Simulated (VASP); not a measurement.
# YbSn3 (Pm-3m) in VASP: single point with LDA

Aim: the single point of YbSn3 with LDA.

All numbers are computed with VASP 6.6.1; they aren't measurements. Logs are shortened: lines on timing, memory, paths and dates and some standing lists are left out, and cuts for length are marked.

### 1 The cell of the first run

The structure is cubic, space group Pm-3m (No. 221). Conventional cell: a = 4.634 Å, b = 4.634 Å, c = 4.634 Å, α = 90.00°, β = 90.00°, γ = 90.00°. Sn (site symmetry 4/mmm) has 8 Sn at 3.28 Å and 4 Yb at 3.28 Å within 4.3 Å. Within 4.3 Å of Yb (site symmetry m-3m) lie 12 Sn at 3.28 Å.

### 2 Single point, LDA

Contents of INCAR:

```
SYSTEM = YbSn3
  PREC = Accurate
  ENCUT = 520
  EDIFF = 1E-7
  ISMEAR = -5
  SIGMA = 0.1
  LREAL = .FALSE.
  LASPH = .TRUE.
  NELM = 60
  ALGO = Normal
  ISIF = 2
  LWAVE = .FALSE.
  LCHARG = .TRUE.
  GGA = CA
  LELF = .TRUE.
  LVHAR = .TRUE.
  NBANDS = 41
```

Contents of KPOINTS:

```
regular mesh
0
G
  4 4 4
  0 0 0
```

Contents of POSCAR:

```
YbSn3
1.0
    4.6340764800      0.0000000000      0.0000000000
    0.0000000000      4.6340764800      0.0000000000
    0.0000000000      0.0000000000      4.6340764800
Sn Yb
3 1
Direct
    0.0000000000      0.5000000000      0.5000000000
    0.5000000000      0.0000000000      0.5000000000
    0.5000000000      0.5000000000      0.0000000000
    0.0000000000      0.0000000000      0.0000000000
```

Potentials or basis: VASP PAW PBE potentials, release 64 (Sn_d, Yb).

Command:

```console
> cat potpaw_PBE.64/Sn_d/POTCAR potpaw_PBE.64/Yb/POTCAR > POTCAR
> mpirun -np 1 vasp_std > vasp.out
```

OUTCAR:

```text
SYSTEM = YbSn3
   PREC = Accurate
   ENCUT = 520
   EDIFF = 1E-7
   ISMEAR = -5
   LREAL = .FALSE.
   LASPH = .TRUE.
   NELM = 60
   ISIF = 2
   GGA = CA

 ion  position               nearest neighbor table
   1  0.000  0.500  0.500-   2 3.28   3 3.28   4 3.28   3 3.28   4 3.28   2 3.28   4 3.28   4 3.28
                             2 3.28   3 3.28   3 3.28   2 3.28
   2  0.500  0.000  0.500-   1 3.28   3 3.28   4 3.28   3 3.28   4 3.28   1 3.28   3 3.28   3 3.28
                             1 3.28   4 3.28   4 3.28   1 3.28
   3  0.500  0.500  0.000-   1 3.28   2 3.28   4 3.28   1 3.28   2 3.28   2 3.28   4 3.28   2 3.28
                             1 3.28   4 3.28   1 3.28   4 3.28
   4  0.000  0.000  0.000-   1 3.28   2 3.28   3 3.28   1 3.28   2 3.28   1 3.28   3 3.28   1 3.28
                             2 3.28   3 3.28   2 3.28   3 3.28

  LATTYP: Found a simple cubic cell.
 ALAT       =     4.6340764800

  Lattice vectors:

 A1 = (   4.6340764800,   0.0000000000,   0.0000000000)
 A2 = (   0.0000000000,   4.6340764800,   0.0000000000)
 A3 = (   0.0000000000,   0.0000000000,   4.6340764800)

Analysis of symmetry for initial positions (statically):
=====================================================================
 Subroutine PRICEL returns:
 Original cell was already a primitive cell.

 Routine SETGRP: Setting up the symmetry group for a
 simple cubic supercell.

 Subroutine GETGRP returns: Found 48 space group operations
 (whereof 48 operations were pure point group operations)
 out of a pool of 48 trial point group operations.

The static configuration has the point symmetry O_h .

Analysis of symmetry for dynamics (positions and initial velocities):
=====================================================================
 Subroutine PRICEL returns:
 Original cell was already a primitive cell.

 Routine SETGRP: Setting up the symmetry group for a
 simple cubic supercell.

 Subroutine GETGRP returns: Found 48 space group operations
 (whereof 48 operations were pure point group operations)
 out of a pool of 48 trial point group operations.

The dynamic configuration has the point symmetry O_h .

 Subroutine INISYM returns: Found 48 space group operations
 (whereof 48 operations are pure point group operations),
 and found     1 'primitive' translations

----------------------------------------------------------------------------------------

                                     Primitive cell

  volume of cell :      99.5152

  direct lattice vectors                    reciprocal lattice vectors
     4.634076480  0.000000000  0.000000000     0.215792727  0.000000000  0.000000000
     0.000000000  4.634076480  0.000000000     0.000000000  0.215792727  0.000000000
     0.000000000  0.000000000  4.634076480     0.000000000  0.000000000  0.215792727

  length of vectors
     4.634076480  4.634076480  4.634076480     0.215792727  0.215792727  0.215792727

  position of ions in fractional coordinates (direct lattice)
     0.000000000  0.500000000  0.500000000
     0.500000000  0.000000000  0.500000000
     0.500000000  0.500000000  0.000000000
     0.000000000  0.000000000  0.000000000

  ion indices of the primitive-cell ions
   primitive index   ion index
                 1           1
                 2           2
                 3           3
                 4           4

----------------------------------------------------------------------------------------

 KPOINTS: regular mesh

Automatic generation of k-mesh.
 Grid dimensions read from file:
 generate k-points for:    4    4    4

 Generating k-lattice:

  Cartesian coordinates                     Fractional coordinates (reciprocal lattice)
     0.053948182  0.000000000  0.000000000     0.250000000  0.000000000  0.000000000
     0.000000000  0.053948182  0.000000000     0.000000000  0.250000000  0.000000000
     0.000000000  0.000000000  0.053948182     0.000000000  0.000000000  0.250000000

  Length of vectors
     0.053948182  0.053948182  0.053948182

  Shift w.r.t. Gamma in fractional coordinates (k-lattice)
     0.000000000  0.000000000  0.000000000

 TETIRR: Found     30 inequivalent tetrahedra from      384

 Subroutine IBZKPT returns following result:
 ===========================================

 Found     10 irreducible k-points:

 Following reciprocal coordinates:
            Coordinates               Weight
  0.000000  0.000000  0.000000      1.000000
  0.250000  0.000000  0.000000      6.000000
  0.500000  0.000000  0.000000      3.000000
  0.250000  0.250000  0.000000     12.000000
  0.500000  0.250000  0.000000     12.000000
  0.500000  0.500000  0.000000      3.000000
  0.250000  0.250000  0.250000      8.000000
  0.500000  0.250000  0.250000     12.000000
  0.500000  0.500000  0.250000      6.000000
  0.500000  0.500000  0.500000      1.000000
   k-points           NKPTS =     10   k-points in BZ     NKDIM =     10   number of bands    NBANDS=     41
   number of dos      NEDOS =    301   number of ions     NIONS =      4
   total plane-waves  NPLWV =  46656
   dimension x,y,z NGX =    36 NGY =   36 NGZ =   36
   dimension x,y,z NGXF=    72 NGYF=   72 NGZF=   72
   ions per type =               3   1
   NGX,Y,Z   is equivalent  to a cutoff of  12.91, 12.91, 12.91 a.u.
   NGXF,Y,Z  is equivalent  to a cutoff of  25.83, 25.83, 25.83 a.u.
 SYSTEM =  YbSn3
   PREC   = accura    normal or accurate (medium, high low for compatibility)
   ISTART =      0    job   : 0-new  1-cont  2-samecut
   ICHARG =      2    charge: 1-file 2-atom 10-const
   ISPIN  =      1    spin polarized calculation?
   LNONCOLLINEAR =      F non collinear calculations
   LSORBIT =      F    spin-orbit coupling
   LASPH  =      T    aspherical Exc in radial PAW
   ENCUT  =  520.0 eV  38.22 Ry    6.18 a.u.   8.62  8.62  8.62*2*pi/ulx,y,z
   NELM   =     60;   NELMIN=  2; NELMDL= -5     # of ELM steps
   EDIFF  = 0.1E-06   stopping-criterion for ELM
   LREAL  =      F    real-space projection
   EDIFFG = 0.1E-05   stopping-criterion for IOM
   NSW    =      0    number of steps for IOM
   IBRION =     -1    ionic relax: 0-MD 1-quasi-New 2-CG
   NFREE  =      0    steps in history (QN), initial steepest desc. (CG)
   ISIF   =      2    stress and relaxation
   ISYM   =      2    0-nonsym 1-usesym 2-fastsym
   POTIM  = 0.5000    time-step for ionic-motion
   TEBEG  =    0.0;   TEEND  =   0.0 temperature during run
   PSTRESS=    0.0 pullay stress
   NELECT =      66.0000    total number of electrons
   NUPDOWN=      -1.0000    fix difference up-down
   EMIN   =  10.00;   EMAX   =-10.00  energy-range for DOS
   EFERMI =   0.00;   METHOD = LEGACY
   ISMEAR =    -5;   SIGMA  =   0.10  broadening in eV -4-tet -1-fermi 0-gaus
   EFERMI_NEDOS =   21; number of points for ismear=-14 and -15
   IALGO  =     38    algorithm
   IMIX   =      4    mixing-type and parameters
     AMIX     =   0.40;   BMIX     =  1.00
     AMIX_MAG =   1.60;   BMIX_MAG =  1.00
  volume/ion in A,a.u.               =      24.88       167.89
  Fermi-wavevector in a.u.,A,eV,Ry     =   1.427665  2.697895 27.731762  2.038227
  Thomas-Fermi vector in A             =   2.547810
   LORBIT       =      0    0 simple, 1 ext, 2 COOP (PROOUT), +10 PAW based schemes
   GGA     = CA    functional components
   LHFCALC =     F    Hartree Fock is set to
   AEXX    =    0.0000 exact exchange contribution
   IVDW    =     0    specifies the selected vdW correction
   LEPSILON=     F    determine dielectric tensor
   LRPA    =     F    only Hartree local field effects (RPA)
 non-spin polarized calculation
 Fermi weights with tetrahedron method with Bloechl corrections
  energy-cutoff  :      520.00
  volume of cell :       99.52
 maximum number of plane-waves:      2721
 NGX is ok and might be reduce to    36
   NGX = 17   NGY = 17   NGZ = 17

 number of electron      65.9999960 magnetization

 Free energy of the ion-electron system (eV)
  ---------------------------------------------------
  ext. energy  EPLUGINS =         0.00000000
  ---------------------------------------------------
  free energy    TOTEN  =       -19.75528693 eV

  energy without entropy =      -19.75528693  energy(sigma->0) =      -19.75528693

 E-fermi :   7.4229     XC(G=0): -11.1585

 val. band max:        7.4109000321   @ k =   0.5000   0.0000   0.0000
 cond. band min:       7.2456135777   @ k =   0.5000   0.2500   0.0000
 fundamental gap:     -0.1652864544
 Fermi energy:         7.4228769906

 k-point     1 :       0.0000    0.0000    0.0000
  band No.  band energies     occupation
      1     -44.0506      2.00000
      2     -16.5767      2.00000
      3     -16.5767      2.00000
      4     -16.5767      2.00000
      5     -14.0851      2.00000
      6     -14.0851      2.00000
[... 33 lines left out ...]
     40      10.4261      0.00000
     41      10.4261      0.00000

 k-point     2 :       0.2500    0.0000    0.0000
  band No.  band energies     occupation
      1     -44.0505      2.00000
      2     -16.5952      2.00000
      3     -16.5817      2.00000
      4     -16.5817      2.00000
      5     -14.0798      2.00000
      6     -14.0504      2.00000
[... 33 lines left out ...]
     40      11.3027      0.00000
     41      11.3921      0.00000

 k-point     3 :       0.5000    0.0000    0.0000
  band No.  band energies     occupation
      1     -44.0504      2.00000
      2     -16.6135      2.00000
      3     -16.5867      2.00000
      4     -16.5867      2.00000
      5     -14.0741      2.00000
      6     -14.0033      2.00000
[... 33 lines left out ...]
     40      11.0806      0.00000
     41      14.3520      0.00000

 k-point     4 :       0.2500    0.2500    0.0000
  band No.  band energies     occupation
      1     -44.0504      2.00000
      2     -16.5998      2.00000
      3     -16.5911      2.00000
      4     -16.5864      2.00000
      5     -14.0469      2.00000
      6     -14.0422      2.00000
[... 209 lines left out ...]
     40      11.4910      0.00000
     41      12.6705      0.00000

 k-point     9 :       0.5000    0.5000    0.2500
  band No.  band energies     occupation
      1     -44.0501      2.00000
      2     -16.5999      2.00000
      3     -16.5999      2.00000
      4     -16.5951      2.00000
      5     -14.0064      2.00000
      6     -14.0064      2.00000
[... 33 lines left out ...]
     40      12.1064      0.00000
     41      13.3795      0.00000

 k-point    10 :       0.5000    0.5000    0.5000
  band No.  band energies     occupation
      1     -44.0500      2.00000
      2     -16.5949      2.00000
      3     -16.5949      2.00000
      4     -16.5949      2.00000
      5     -14.0185      2.00000
      6     -14.0185      2.00000
[... 33 lines left out ...]
     40      13.5988      0.00000
     41      13.6232      0.00000

------------------------ aborting loop because EDIFF is reached ----------------------------------------

  FORCE on cell =-STRESS in cart. coord.  units (eV):
  Direction    XX          YY          ZZ          XY          YZ          ZX
  --------------------------------------------------------------------------------------
  -------------------------------------------------------------------------------------
  Total       -1.7611704     -1.7611704     -1.7611704     -0.0000000     -0.0000000      0.0000000
  in kB      -28.3545240    -28.3545240    -28.3545240     -0.0000000     -0.0000000      0.0000000
  external PRESSURE =     -28.3545240 kB  Pullay stress =       0.0000000 kB

 VOLUME and BASIS-vectors are now :
 -----------------------------------------------------------------------------
  energy-cutoff  :      520.00
  volume of cell :       99.52
      direct lattice vectors                 reciprocal lattice vectors
     4.634076480  0.000000000  0.000000000     0.215792727  0.000000000  0.000000000
     0.000000000  4.634076480  0.000000000     0.000000000  0.215792727  0.000000000
     0.000000000  0.000000000  4.634076480     0.000000000  0.000000000  0.215792727

 POSITION                                       TOTAL-FORCE (eV/Angst)
 -----------------------------------------------------------------------------------
      0.00000      2.31704      2.31704         0.000000      0.000000      0.000000
      2.31704      0.00000      2.31704         0.000000      0.000000      0.000000
      2.31704      2.31704      0.00000         0.000000      0.000000      0.000000
      0.00000      0.00000      0.00000         0.000000      0.000000      0.000000
 -----------------------------------------------------------------------------------
    total drift:                                0.000000      0.000000      0.000000

  FREE ENERGIE OF THE ION-ELECTRON SYSTEM (eV)
  ---------------------------------------------------
  free  energy   TOTEN  =       -19.7552869289 eV

  energy  without entropy=      -19.7552869289  energy(sigma->0) =      -19.75528693
```

Run time: 54 s. Hardware: 1 thread of Intel Xeon 6975P-C (Granite Rapids), shared host; peak memory 0.2 GiB.

What came out:

```yaml
Free_energy: -19.7553 eV
Pressure: -2.8 GPa
Band_gap_on_the_k_mesh: zero (band 33 reaches 8.58 eV, above the bottom of band 34 at 7.25 eV)
```

Caveat: the PAW data sets were made with another functional, which shifts forces and pressure a little; spin-orbit coupling is left out, which moves the levels of the heavy elements; without U or exact exchange the f levels are misplaced, which can shift volumes; tetrahedron occupations give inexact forces and stress in metals.
